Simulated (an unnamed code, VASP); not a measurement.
# TiO2 (Rutile): VASP beside the unnamed code

One calculation is typed for both programs; each brings its own data sets. How far apart do they land? The cell is taken from a series of runs on this material, whose earlier steps may have relaxed, scaled, displaced or heated it; both programs get it as it stands.

Method: plane waves, with VASP 6.6.1 beside it; PBE, in the unnamed code.

### Step 1. Starting point

Symmetry: P4_2/mnm, No. 136, tetragonal system. The conventional cell has a = 4.624 Å, b = 4.624 Å, c = 2.959 Å, α = 90.00°, β = 90.00°, γ = 90.00°. O has 3 Ti at 1.95 to 1.99 Å nearest. Nearest to Ti lie 6 O at 1.95 to 1.99 Å. Farther neighbours and most contacts between anions are not listed.

### Step 2. VASP: zone-centre phonons, PBE

Second derivatives magnify differences that forces hide, and they need a tight electronic threshold.

Lines of VASP's logs that name or quote its potential files are left out.

Input file INCAR:

```
SYSTEM = TiO2
PREC = Accurate
ENCUT = 600
EDIFF = 1E-08
NELM = 120
ISMEAR = 0
SIGMA = 0.01
LREAL = .FALSE.
ALGO = Normal
GGA = PE
NBANDS = 30
LASPH = .TRUE.
LORBIT = 11
LWAVE = .FALSE.
LCHARG = .FALSE.
ISIF = 2
IBRION = 8
LEPSILON = .TRUE.
GGA_COMPAT = .FALSE.
EFERMI = MIDGAP
KPAR = 2
```

Input file POSCAR:

```
TiO2
1.0
    4.6242520446      0.0000000000      0.0000000000
    0.0000000000      4.6242520446      0.0000000000
    0.0000000000      0.0000000000      2.9585673842
O Ti
4 2
Direct
    0.3047129330      0.3047129330      0.0000000000
    0.1952870670      0.8047129330      0.5000000000
    0.6952870670      0.6952870670      0.0000000000
    0.8047129330      0.1952870670      0.5000000000
    0.0000000000      0.0000000000      0.0000000000
    0.5000000000      0.5000000000      0.5000000000
```

Input file KPOINTS:

```
Automatic mesh
0
Gamma
8 8 12
0 0 0
```

Potentials, in the order of the species: O and Ti_sv (PBE family, release 64).

Command:

```
mpirun -np 2 vasp_std
```

Numbers of over 12 decimals in the logs are rounded to 6 here.

Output:

```text
[banner, memory and clock lines left out]
running    2 mpi-ranks, on    1 nodes
 distrk:  each k-point on    1 cores,    2 groups
 distr:  one band on    1 cores,    1 groups

 POSCAR found type information on POSCAR O Ti
 POSCAR found :  2 types and       6 ions
 LDA part: xc-table for (Slater+PW92), standard interpolation
 POSCAR, INCAR and KPOINTS ok, starting setup
 FFT: planning ... GRIDC
 FFT: planning ... GRID_SOFT
 FFT: planning ... GRID
 WAVECAR not read
 entering main loop
       N       E                     dE             d eps       ncg     rms          rms(c)
DAV:   1     0.705573799960E+03    0.70557E+03   -0.27034E+04  6300   0.208E+03
DAV:   2     0.497540607615E+02   -0.65582E+03   -0.62343E+03  6712   0.584E+02
DAV:   3    -0.658605250237E+02   -0.11561E+03   -0.11257E+03  9358   0.214E+02
DAV:   4    -0.710175660471E+02   -0.51570E+01   -0.51495E+01  8714   0.470E+01
DAV:   5    -0.712383707848E+02   -0.22080E+00   -0.22074E+00  8780   0.798E+00    0.311E+01
DAV:   6    -0.542389056527E+02    0.16999E+02   -0.10387E+02  7704   0.970E+01    0.118E+01
DAV:   7    -0.539274248568E+02    0.31148E+00   -0.15955E+01  7566   0.334E+01    0.813E+00
DAV:   8    -0.537321557206E+02    0.19527E+00   -0.30002E+00  7486   0.169E+01    0.348E+00
DAV:   9    -0.536727748632E+02    0.59381E-01   -0.60800E-01  9012   0.666E+00    0.112E+00
DAV:  10    -0.536805753326E+02   -0.78005E-02   -0.67227E-02  7402   0.213E+00    0.445E-01
DAV:  11    -0.536774718858E+02    0.31034E-02   -0.18513E-02  8440   0.943E-01    0.857E-02
DAV:  12    -0.536774961356E+02   -0.24250E-04   -0.19666E-03  7416   0.446E-01    0.780E-02
DAV:  13    -0.536774259126E+02    0.70223E-04   -0.33761E-04  7538   0.190E-01    0.784E-03
DAV:  14    -0.536774326562E+02   -0.67436E-05   -0.26990E-05  9146   0.401E-02    0.159E-02
DAV:  15    -0.536774299481E+02    0.27081E-05   -0.15745E-05  8202   0.403E-02    0.153E-03
DAV:  16    -0.536774299843E+02   -0.36200E-07   -0.72634E-07  8436   0.829E-03    0.599E-04
DAV:  17    -0.536774300432E+02   -0.58903E-07   -0.73968E-08  7848   0.256E-03    0.725E-04
DAV:  18    -0.536774300444E+02   -0.11851E-08   -0.15404E-08  4510   0.146E-03
   1 F= -.53677430E+02 E0= -.53677430E+02  d E =0.000000E+00
 Linear response reoptimize wavefunctions to high precision
DAV:   1    -0.536774300295E+02    0.14898E-07   -0.89013E-09  4930   0.569E-04
DAV:   2    -0.536774300295E+02    0.29104E-10   -0.49463E-10  3288   0.191E-04
 Linear response G [H, r] |phi>, progress :
  Direction:   1
       N       E                     dE             d eps       ncg     rms
RMM:   1    -0.226887144175E+03   -0.22689E+03   -0.49321E+03  7108   0.111E+03
RMM:   2    -0.182367401126E+03    0.44520E+02   -0.19937E+02 11407   0.913E+01
RMM:   3    -0.189181621850E+03   -0.68142E+01   -0.47921E+01 15152   0.304E+01
RMM:   4    -0.190296725820E+03   -0.11151E+01   -0.10981E+01 16370   0.138E+01
RMM:   5    -0.190595521132E+03   -0.29880E+00   -0.27163E+00 16738   0.671E+00
RMM:   6    -0.190700083130E+03   -0.10456E+00   -0.85484E-01 16601   0.348E+00
RMM:   7    -0.190728642532E+03   -0.28559E-01   -0.29818E-01 16716   0.191E+00
RMM:   8    -0.190740099532E+03   -0.11457E-01   -0.14643E-01 16819   0.117E+00
RMM:   9    -0.190743682459E+03   -0.35829E-02   -0.73637E-02 16910   0.724E-01
RMM:  10    -0.190745573196E+03   -0.18907E-02   -0.47004E-02 16894   0.482E-01
RMM:  11    -0.190746829397E+03   -0.12562E-02   -0.30676E-02 16812   0.329E-01
RMM:  12    -0.190747479656E+03   -0.65026E-03   -0.23346E-02 16602   0.234E-01
RMM:  13    -0.190747898865E+03   -0.41921E-03   -0.18515E-02 16385   0.169E-01
RMM:  14    -0.190748123752E+03   -0.22489E-03   -0.11960E-02 16080   0.124E-01
[...]
RMM:  23    -0.190748475285E+03   -0.10870E-04   -0.58772E-04 13554   0.142E-02
RMM:  24    -0.190748482756E+03   -0.74707E-05   -0.58445E-04 13193   0.118E-02
RMM:  25    -0.190748489900E+03   -0.71444E-05   -0.44510E-04 12950   0.989E-03
RMM:  26    -0.190748495447E+03   -0.55472E-05   -0.26062E-04 12635   0.837E-03
RMM:  27    -0.190748500364E+03   -0.49172E-05   -0.19043E-04 12399   0.722E-03
RMM:  28    -0.190748504168E+03   -0.38035E-05   -0.19977E-04 12152   0.631E-03
RMM:  29    -0.190748507198E+03   -0.30306E-05   -0.20285E-04 12037   0.558E-03
RMM:  30    -0.190748510168E+03   -0.29691E-05   -0.10514E-04 11889   0.500E-03
[...]
RMM:  16    -0.378153269069E+00   -0.16364E-06    0.20239E-06 33858   0.324E-04    0.510E-05
RMM:  17    -0.378153348097E+00   -0.79028E-07    0.13333E-06 36027   0.209E-04    0.470E-05
RMM:  18    -0.378153401107E+00   -0.53009E-07    0.65907E-07 33582   0.153E-04    0.828E-05
RMM:  19    -0.378153450605E+00   -0.49498E-07    0.43801E-07 31989   0.131E-04    0.458E-05
RMM:  20    -0.378153462601E+00   -0.11996E-07    0.35970E-07 32614   0.110E-04    0.192E-05
RMM:  21    -0.378153470826E+00   -0.82243E-08    0.17177E-07 35962   0.837E-05    0.140E-05
RMM:  22    -0.378153473162E+00   -0.23366E-08    0.82820E-08 34432   0.731E-05    0.804E-06
 first order change of Fermi-energy  -0.27556E-01
 force on displaced ion       1 direction 1 : -11.167  -5.828   0.000
 Born effective charge ion    1 direction 1 :  -3.136  -1.794   0.000
 Linear response progress:
  Degree of freedom:   2/  4
[...]
RMM:   5    -0.365708775213E+00   -0.52323E-03   -0.40947E-04 31555   0.782E-02    0.923E-03
RMM:   6    -0.365683139965E+00    0.25635E-04   -0.73335E-05 31009   0.328E-02    0.429E-03
RMM:   7    -0.365668813104E+00    0.14327E-04   -0.17498E-05 31555   0.159E-02    0.247E-03
RMM:   8    -0.365656815981E+00    0.11997E-04   -0.62694E-06 31261   0.827E-03    0.829E-04
RMM:   9    -0.365657477027E+00   -0.66105E-06   -0.79313E-06 32305   0.428E-03    0.480E-04
RMM:  10    -0.365657067524E+00    0.40950E-06   -0.40886E-06 32686   0.228E-03    0.223E-04
RMM:  11    -0.365656289100E+00    0.77842E-06   -0.38890E-06 33132   0.128E-03    0.594E-05
RMM:  12    -0.365655935074E+00    0.35403E-06   -0.26433E-06 32435   0.712E-04    0.596E-05
RMM:  13    -0.365655845443E+00    0.89631E-07   -0.11728E-06 33333   0.418E-04    0.349E-05
RMM:  14    -0.365655824290E+00    0.21153E-07   -0.87726E-07 32163   0.258E-04    0.130E-05
RMM:  15    -0.365655833572E+00   -0.92821E-08   -0.48004E-07 32690   0.163E-04    0.124E-05
RMM:  16    -0.365655827252E+00    0.63201E-08   -0.22216E-07 33865   0.108E-04    0.936E-06
RMM:  17    -0.365655825147E+00    0.21048E-08   -0.19231E-07 32924   0.761E-05    0.102E-05
RMM:  18    -0.365655801019E+00    0.24128E-07   -0.80395E-08 30841   0.606E-05    0.332E-06
RMM:  19    -0.365655794650E+00    0.63685E-08   -0.11235E-07 32382   0.503E-05    0.131E-06
RMM:  20    -0.365655796726E+00   -0.20760E-08   -0.44070E-08 31384   0.432E-05    0.149E-06
 first order change of Fermi-energy   0.13077E-03
 force on displaced ion       1 direction 3 :   0.021   0.021  -7.643
 Born effective charge ion    1 direction 3 :  -0.001  -0.001  -3.870
 Linear response progress:
  Degree of freedom:   3/  4
       N       E                     dE             d eps       ncg     rms          rms(c)
RMM:   1    -0.849655969878E+00   -0.84966E+00    0.43499E+00 14348   0.106E+02
RMM:   2    -0.822962493821E+00    0.26693E-01   -0.20050E-01 25099   0.309E+00    0.285E-01
RMM:   3    -0.817116795066E+00    0.58457E-02   -0.28224E-02 29502   0.901E-01    0.157E-01
RMM:   4    -0.816305078231E+00    0.81172E-03   -0.16314E-02 32070   0.504E-01    0.429E-02
RMM:   5    -0.816824988230E+00   -0.51991E-03   -0.24181E-03 34686   0.214E-01    0.279E-02
RMM:   6    -0.817476103831E+00   -0.65112E-03   -0.50232E-04 35242   0.860E-02    0.159E-02
RMM:   7    -0.818203266919E+00   -0.72716E-03   -0.16329E-04 32110   0.499E-02    0.510E-03
RMM:   8    -0.818127960744E+00    0.75306E-04   -0.81583E-05 35226   0.279E-02    0.101E-03
RMM:   9    -0.818111565378E+00    0.16395E-04   -0.57454E-05 36312   0.161E-02    0.972E-04
RMM:  10    -0.818132997781E+00   -0.21432E-04   -0.30636E-05 35148   0.969E-03    0.439E-04
RMM:  11    -0.818139185610E+00   -0.61878E-05   -0.26168E-05 36822   0.633E-03    0.301E-04
RMM:  12    -0.818144818759E+00   -0.56331E-05   -0.16339E-05 36042   0.433E-03    0.176E-04
RMM:  13    -0.818148380977E+00   -0.35622E-05   -0.14633E-05 36772   0.308E-03    0.127E-04
RMM:  14    -0.818145891809E+00    0.24892E-05   -0.57200E-06 35814   0.227E-03    0.697E-05
[...]
RMM:  32    -0.818147788749E+00    0.17932E-08   -0.46755E-07 23616   0.126E-04    0.960E-06
RMM:  33    -0.818147792469E+00   -0.37199E-08   -0.44933E-07 26114   0.116E-04    0.106E-05
RMM:  34    -0.818147792029E+00    0.44032E-09   -0.40252E-07 25543   0.107E-04    0.116E-05
RMM:  35    -0.818147794291E+00   -0.22626E-08   -0.37839E-07 18438   0.983E-05    0.130E-05
RMM:  36    -0.818147792536E+00    0.17549E-08   -0.34753E-07 18928   0.914E-05    0.140E-05
RMM:  37    -0.818147794368E+00   -0.18318E-08   -0.33616E-07 20376   0.853E-05    0.149E-05
RMM:  38    -0.818147793649E+00    0.71892E-09   -0.30206E-07 18721   0.800E-05    0.158E-05
RMM:  39    -0.818147794494E+00   -0.84434E-09   -0.28422E-07 20793   0.753E-05    0.165E-05
 first order change of Fermi-energy   0.14262E-03
 force on displaced ion       5 direction 1 : -15.447   5.205   0.000
 Born effective charge ion    5 direction 1 :   6.273   1.025   0.000
 Linear response progress:
  Degree of freedom:   4/  4
       N       E                     dE             d eps       ncg     rms          rms(c)
RMM:   1    -0.739515972650E+00   -0.73952E+00    0.64956E+00  9192   0.104E+02
RMM:   2    -0.714463026867E+00    0.25053E-01   -0.14761E-01 14803   0.273E+00    0.286E-01
RMM:   3    -0.712854285285E+00    0.16087E-02   -0.36348E-02 17623   0.812E-01    0.140E-01
RMM:   4    -0.712671453780E+00    0.18283E-03   -0.12528E-02 19184   0.389E-01    0.326E-02
RMM:   5    -0.713334773739E+00   -0.66332E-03   -0.15739E-03 20805   0.140E-01    0.143E-02
RMM:   6    -0.713800368463E+00   -0.46559E-03   -0.32257E-04 20157   0.598E-02    0.626E-03
RMM:   7    -0.713962085286E+00   -0.16172E-03   -0.11606E-04 20355   0.321E-02    0.297E-03
RMM:   8    -0.714113100787E+00   -0.15102E-03   -0.56799E-05 20016   0.197E-02    0.120E-03
RMM:   9    -0.714070941031E+00    0.42160E-04   -0.34776E-05 21203   0.117E-02    0.593E-04
RMM:  10    -0.714069049832E+00    0.18912E-05   -0.24560E-05 21839   0.748E-03    0.648E-04
RMM:  11    -0.714077144131E+00   -0.80943E-05   -0.16683E-05 21293   0.510E-03    0.471E-04
RMM:  12    -0.714084645506E+00   -0.75014E-05   -0.11889E-05 19971   0.383E-03    0.120E-04
RMM:  13    -0.714085066581E+00   -0.42108E-06   -0.91061E-06 21818   0.284E-03    0.171E-04
RMM:  14    -0.714086342774E+00   -0.12762E-05   -0.67514E-06 20670   0.221E-03    0.137E-04
[...]
RMM:  21    -0.714088127671E+00   -0.25086E-07   -0.24140E-07 22031   0.619E-04    0.508E-05
RMM:  22    -0.714088151245E+00   -0.23574E-07   -0.81559E-08 19402   0.532E-04    0.590E-05
RMM:  23    -0.714088130892E+00    0.20353E-07   -0.10178E-08 19251   0.468E-04    0.595E-05
RMM:  24    -0.714088212843E+00   -0.81950E-07    0.56791E-08 20656   0.425E-04    0.937E-05
RMM:  25    -0.714088232583E+00   -0.19740E-07    0.85936E-08 20653   0.354E-04    0.105E-04
RMM:  26    -0.714088232539E+00    0.43704E-10    0.10784E-07 18740   0.311E-04    0.109E-04
RMM:  27    -0.714088241028E+00   -0.84889E-08    0.10452E-07 18087   0.274E-04    0.116E-04
RMM:  28    -0.714088240907E+00    0.12097E-09    0.13516E-07 17030   0.244E-04    0.120E-04
 first order change of Fermi-energy   0.38216E-03
 force on displaced ion       5 direction 3 :   0.000   0.000  -0.233
 Born effective charge ion    5 direction 3 :   0.000   0.000   7.740
 Born effective charges drift removed
 Linear response finished
```

[end of part 1 of 3]

[Lines on the potential files, build, host, timing and source positions are cut from VASP's logs without a mark.]

[Logs are printed without paths, hosts, clocks, repeated set-up lines and the standing remarks that a program may print on its own settings, such as how far it seeks lower states.]

[Hosts, paths, dates, database ids (printed as entryN), source tags and the programs' standing remarks are cut or masked in the printed files.]

[VASP runs that did not converge can be left out without a line of their own.]
